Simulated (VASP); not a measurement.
# HgPd (P1) in VASP: a series of runs, part 2 of 2

VASP 6.6.1. Earlier steps stand in the parts before.

## Step 3: Single point, PBEsol

The input, INCAR:

```
SYSTEM = HgPd
PREC = Accurate
ENCUT = 630
EDIFF = 1E-6
ISMEAR = -1
SIGMA = 0.1
LREAL = .False.
LASPH = .True.
NELM = 120
ALGO = Normal
ISIF = 2
LWAVE = .False.
LCHARG = .False.
GGA = PS
NBANDS = 26
GGA_COMPAT = .False.
```

The input, KPOINTS:

```
Automatic mesh
0
Gamma
  7 7 5
  0 0 0
```

The input, POSCAR:

```
HgPd
1.0
    3.0146100000     -0.0230800000      0.0387000000
   -0.0230800000      2.9528000000     -0.0077400000
    0.0473400000     -0.0094700000      3.6763800000
Hg Pd
1 1
Direct
    0.0063600000      0.0032300000      0.0019500000
    0.5017300000      0.5048700000      0.5096400000
```

Potentials or basis: VASP PAW PBE potentials, release 64 (Hg_sv_GW, Pd_sv_GW).

Run with:

```bash
> cat potpaw_PBE.64/Hg_sv_GW/POTCAR potpaw_PBE.64/Pd_sv_GW/POTCAR > POTCAR
> mpirun -np 1 vasp_std > vasp.out
```

OUTCAR:

```text
SYSTEM = HgPd
   PREC = Accurate
   ENCUT = 630
   EDIFF = 1E-6
   ISMEAR = -1
   LREAL = .False.
   LASPH = .True.
   NELM = 120
   ISIF = 2
   GGA = PS

 ion  position               nearest neighbor table
   1  0.006  0.003  0.002-   2 2.74   2 2.75   2 2.79   2 2.79   2 2.81   2 2.82   2 2.83   2 2.85

   2  0.502  0.505  0.510-   1 2.74   1 2.75   1 2.79   1 2.79   1 2.81   1 2.82   1 2.83   1 2.85

  LATTYP: Found a triclinic cell.
 ALAT       =     4.1872985971
 B/A-ratio  =     0.7200219109
 C/A-ratio  =     1.6574437176
 COS(alpha) =     0.0004373556
 COS(beta)  =     0.5984321834
 COS(gamma) =     0.7090886022

  Lattice vectors:

 A1 = (  -2.9915300000,  -2.9297200000,  -0.0309600000)
 A2 = (  -3.0146100000,   0.0230800000,  -0.0387000000)
 A3 = (  -0.0011800000,  -5.8961300000,  -3.6609000000)

Analysis of symmetry for initial positions (statically):
=====================================================================
 Subroutine PRICEL returns:
 Original cell was already a primitive cell.

 Routine SETGRP: Setting up the symmetry group for a
 triclinic supercell.

 Subroutine GETGRP returns: Found  1 space group operations
 (whereof  1 operations were pure point group operations)
 out of a pool of  2 trial point group operations.

The static configuration has the point symmetry C_1 .

Analysis of symmetry for dynamics (positions and initial velocities):
=====================================================================
 Subroutine PRICEL returns:
 Original cell was already a primitive cell.

 Routine SETGRP: Setting up the symmetry group for a
 triclinic supercell.

 Subroutine GETGRP returns: Found  1 space group operations
 (whereof  1 operations were pure point group operations)
 out of a pool of  2 trial point group operations.

The dynamic configuration has the point symmetry C_1 .

 Subroutine INISYM returns: Found  1 space group operations
[... 106 lines left out ...]
   TEBEG  =    0.0;   TEEND  =   0.0 temperature during run
   PSTRESS=    0.0 pullay stress
   NELECT =      38.0000    total number of electrons
   NUPDOWN=      -1.0000    fix difference up-down
   EMIN   =  10.00;   EMAX   =-10.00  energy-range for DOS
   EFERMI =   0.00;   METHOD = LEGACY
   ISMEAR =    -1;   SIGMA  =   0.10  broadening in eV -4-tet -1-fermi 0-gaus
   EFERMI_NEDOS =   21; number of points for ismear=-14 and -15
   IALGO  =     38    algorithm
   IMIX   =      4    mixing-type and parameters
     AMIX     =   0.40;   BMIX     =  1.00
     AMIX_MAG =   1.60;   BMIX_MAG =  1.00
  volume/ion in A,a.u.               =      16.36       110.40
  Fermi-wavevector in a.u.,A,eV,Ry     =   1.720842  3.251920 40.290896  2.961297
  Thomas-Fermi vector in A             =   2.797206
   LORBIT       =      0    0 simple, 1 ext, 2 COOP (PROOUT), +10 PAW based schemes
   GGA     = PS    functional components
   LHFCALC =     F    Hartree Fock is set to
   AEXX    =    0.0000 exact exchange contribution
   IVDW    =     0    specifies the selected vdW correction
   LEPSILON=     F    determine dielectric tensor
   LRPA    =     F    only Hartree local field effects (RPA)
 non-spin polarized calculation
  energy-cutoff  :      630.00
  volume of cell :       32.72
 maximum number of plane-waves:      1193
 NGX is ok and might be reduce to    28
   NGX = 13   NGY = 13   NGZ = 15

 number of electron      38.0000005 magnetization

 Free energy of the ion-electron system (eV)
  ---------------------------------------------------
  ext. energy  EPLUGINS =         0.00000000
  ---------------------------------------------------
  free energy    TOTEN  =        -5.57139152 eV

  energy without entropy =       -5.56190525  energy(sigma->0) =       -5.56664839

 E-fermi :   8.9130     XC(G=0): -13.4501

 val. band max:        8.8326403189   @ k =   0.0000  -0.4286   0.4000
 cond. band min:       9.1528572506   @ k =  -0.2857   0.1429   0.4000
 fundamental gap:      0.3202169316
 Fermi energy:         8.9130040688

 k-point     1 :       0.0000    0.0000    0.0000
  band No.  band energies     occupation
      1    -106.4632      2.00000
      2     -75.2438      2.00000
      3     -54.7437      2.00000
      4     -54.7411      2.00000
      5     -54.7350      2.00000
      6     -41.0502      2.00000
[... 685 lines left out ...]
     25      20.8677      0.00000
     26      21.6517      0.00000

 [... further k-points ...]
[... 5 lines left out ...]
  --------------------------------------------------------------------------------------
  -------------------------------------------------------------------------------------
  Total        1.0048537      1.4702650      1.1822764      0.1806486      0.0630600     -0.5024279
  in kB       49.2071685     71.9981185     57.8954646      8.8462692      3.0880175    -24.6036329
  external PRESSURE =      59.7002505 kB  Pullay stress =       0.0000000 kB

 VOLUME and BASIS-vectors are now :
 -----------------------------------------------------------------------------
  energy-cutoff  :      630.00
  volume of cell :       32.72
      direct lattice vectors                 reciprocal lattice vectors
     3.014610000 -0.023080000  0.038700000     0.331792399  0.002582211 -0.004265772
    -0.023080000  2.952800000 -0.007740000     0.002582208  0.338683992  0.000839167
     0.047340000 -0.009470000  3.676380000    -0.003487229  0.000685860  0.272053373

 POSITION                                       TOTAL-FORCE (eV/Angst)
 -----------------------------------------------------------------------------------
      0.01919      0.00937      0.00739        -0.095201      0.022516      0.256001
      1.52499      1.47437      1.88914         0.095201     -0.022516     -0.256001
 -----------------------------------------------------------------------------------
    total drift:                               -0.000155     -0.000338     -0.000034

  FREE ENERGIE OF THE ION-ELECTRON SYSTEM (eV)
  ---------------------------------------------------
  free  energy   TOTEN  =        -5.5713915201 eV

  energy  without entropy=       -5.5619052525  energy(sigma->0) =       -5.56664839
```

stdout:

```text
POSCAR found type information on POSCAR HgPd
 POSCAR found :  2 types and       2 ions
 scaLAPACK will be used
 -----------------------------------------------------------------------------
|                                                                             |
|                                                                             |
|     You enforced a specific xc type in the INCAR file but a different       |
|     I HOPE YOU KNOW WHAT YOU ARE DOING!                                     |
|                                                                             |
 -----------------------------------------------------------------------------

 LDA part: xc-table for (Slater+PW92), standard interpolation
 POSCAR, INCAR and KPOINTS ok, starting setup
 FFT: planning ... GRIDC
 FFT: planning ... GRID_SOFT
 FFT: planning ... GRID
 WAVECAR not read
 entering main loop
```

It took 65 s on 1 thread of AMD EPYC 9R45 (Zen 5), shared host; peak memory 0.28 GiB.

What came out:

- Free energy: -5.5714 eV
- Pressure: 6.0 GPa
- Largest force: 0.274 eV/Å
- Band gap on the k mesh: zero (bands 19 and 20 overlap by 3.35 eV)

Forces on the atoms (eV/Å):
```
Hg  -0.095  0.023  0.256
Pd   0.095 -0.023 -0.256
```

Stress tensor (GPa, compression positive):
```
 4.92  0.88 -2.46
 0.88  7.20  0.31
-2.46  0.31  5.79
```

Levels at points of the mesh, in eV from the Fermi level:
| k point | band 15 | band 16 | band 17 | band 18 | band 19 | band 20 | band 21 | band 22 | band 23 | band 24 |
| --- | --- | --- | --- | --- | --- | --- | --- | --- | --- | --- |
| (0.00, 0.00, 0.00) | -3.45 | -2.74 | -1.48 | -1.41 | -1.30 | 2.58 | 8.01 | 8.71 | 8.78 | 14.91 |

Caveat: the cell stands under pressure; the PAW data sets were made with another functional, which shifts forces and pressure a little; spin-orbit coupling is left out, which moves the levels of the heavy elements.

## Step 4: Single point, PBEsol

The input, INCAR:

```
ALGO     = Normal         # electronic algorithm
EDIFF    = 1E-6           # SCF threshold, eV
ENCUT    = 630            # plane-wave cutoff, eV
GGA      = PS             # functional
GGA_COMPAT= F            
ISIF     = 2              # what is computed and relaxed
ISMEAR   = -1             # smearing method
LASPH    = T              # aspherical terms in the spheres
LCHARG   = F              # write CHGCAR
LREAL    = F              # projectors in reciprocal space
LWAVE    = F              # write WAVECAR
NBANDS   = 26             # bands
NELM     = 120            # most SCF steps
PREC     = Accurate       # precision mode
SIGMA    = 0.1            # smearing width, eV
```

The input, KPOINTS:

```
k-points
0
Gamma
  7 7 5
```

POSCAR: that of step 3 with these lines changed.

```diff
@@ -8,3 +8,3 @@
 Direct
-    0.0063600000      0.0032300000      0.0019500000
+    0.0063496712      0.0018752640      0.0019472566
     0.5017300000      0.5048700000      0.5096400000
```

Run with:

```bash
> cat potpaw_PBE.64/Hg_sv_GW/POTCAR potpaw_PBE.64/Pd_sv_GW/POTCAR > POTCAR
> mpirun -np 1 vasp_std > vasp.out
```

It took 2.3 min on 1 thread of Intel Xeon Platinum 8175M at 2.50GHz (Skylake/Cascade Lake), shared host; peak memory 0.31 GiB.

The run converged. Its results:

```
Free energy            : -5.5713 eV
Pressure               : 6.0 GPa
Largest force          : 0.276 eV/Å
Band gap on the k mesh : zero (bands 19 and 20 overlap by 3.35 eV)
```

Forces on the atoms (eV/Å):
```
Hg  -0.094  0.042  0.257
Pd   0.094 -0.042 -0.257
```

Stress tensor (GPa, compression positive):
```
 4.93  0.88 -2.46
 0.88  7.20  0.33
-2.46  0.33  5.80
```

Levels at points of the mesh, in eV from the Fermi level:
```csv
k point,band 15,band 16,band 17,band 18,band 19,band 20,band 21,band 22,band 23,band 24
"(0.00, 0.00, 0.00)",-3.45,-2.74,-1.48,-1.41,-1.30,2.58,8.01,8.71,8.78,14.91
```

Caveat: the cell stands under pressure; the PAW data sets were made with another functional, which shifts forces and pressure a little; spin-orbit coupling is left out, which moves the levels of the heavy elements.

## Step 5: Summary

| cell | gap on the mesh (eV) | pressure (GPa) | largest force (eV/Å) |
| --- | --- | --- | --- |
| as given, atomic positions A | none | 6.0 | 0.29 |
| as given, atomic positions B | none | 6.0 | 0.27 |
| as given, atomic positions C | none | 6.0 | 0.28 |

Alike in all rows: task single point; level PBEsol; potentials or basis VASP PAW PBE potentials, release 64 (Hg_sv_GW, Pd_sv_GW); no spin polarisation; k mesh 7 × 7 × 5; cutoff (eV) 630; smearing fermi-dirac 0.1 eV.

Caveats: the cell stands under pressure; the PAW data sets were made with another functional, which shifts forces and pressure a little; spin-orbit coupling is left out, which moves the levels of the heavy elements.

Total energies depend on the potentials used, so only differences within one code and one set of settings carry meaning.

The gap in the log of VASP goes by the Fermi energy; the results here count the filled bands.